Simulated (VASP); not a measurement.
SnSeS, 3 atoms in the cell. The typed cell holds 3 atoms: a = 3.760 Å, b = 3.760 Å, c = 6.364 Å, α = 90.00°, β = 90.00°, γ = 120.00°. The cell comes from a database or a generator and needn't be the stable form of this composition. The cell isn't the ideal one: atoms moved at random, drawn with an rms of 0.05 Å.

| Item | Value |
| --- | --- |
| Program | VASP 6.6.1 |
| Task | single point |
| Functional | PBEsol |
| Potentials or basis | VASP PAW PBE potentials, release 64 (Sn_d, Se, S) |
| Cutoff | 520 eV |
| k mesh | 8 × 8 × 4 |
| Occupations | fermi-dirac, width 0.05 eV |
| Spin | no spin polarisation |
| Ladder | free |
| Further INCAR settings | ALGO = Normal; EDIFF = 1e-07; NBANDS = 20 |

Potentials or basis: VASP PAW PBE potentials, release 64 (Sn_d, Se, S).

Launch:

```console
$ cat potpaw_PBE.64/Sn_d/POTCAR potpaw_PBE.64/Se/POTCAR potpaw_PBE.64/S/POTCAR > POTCAR
$ mpirun -np 1 vasp_std > vasp.out
```

Hardware: 1 thread of Intel(R) Xeon(R) Platinum 8488C (Sapphire Rapids), with other jobs on the host.

Problem. How long does it take, and how much memory?

Solution. It took 2.1 min on 1 thread of Intel(R) Xeon(R) Platinum 8488C (Sapphire Rapids), on a shared host, peak memory 0.34 GiB. Counts: scf iterations 15, k points 132.
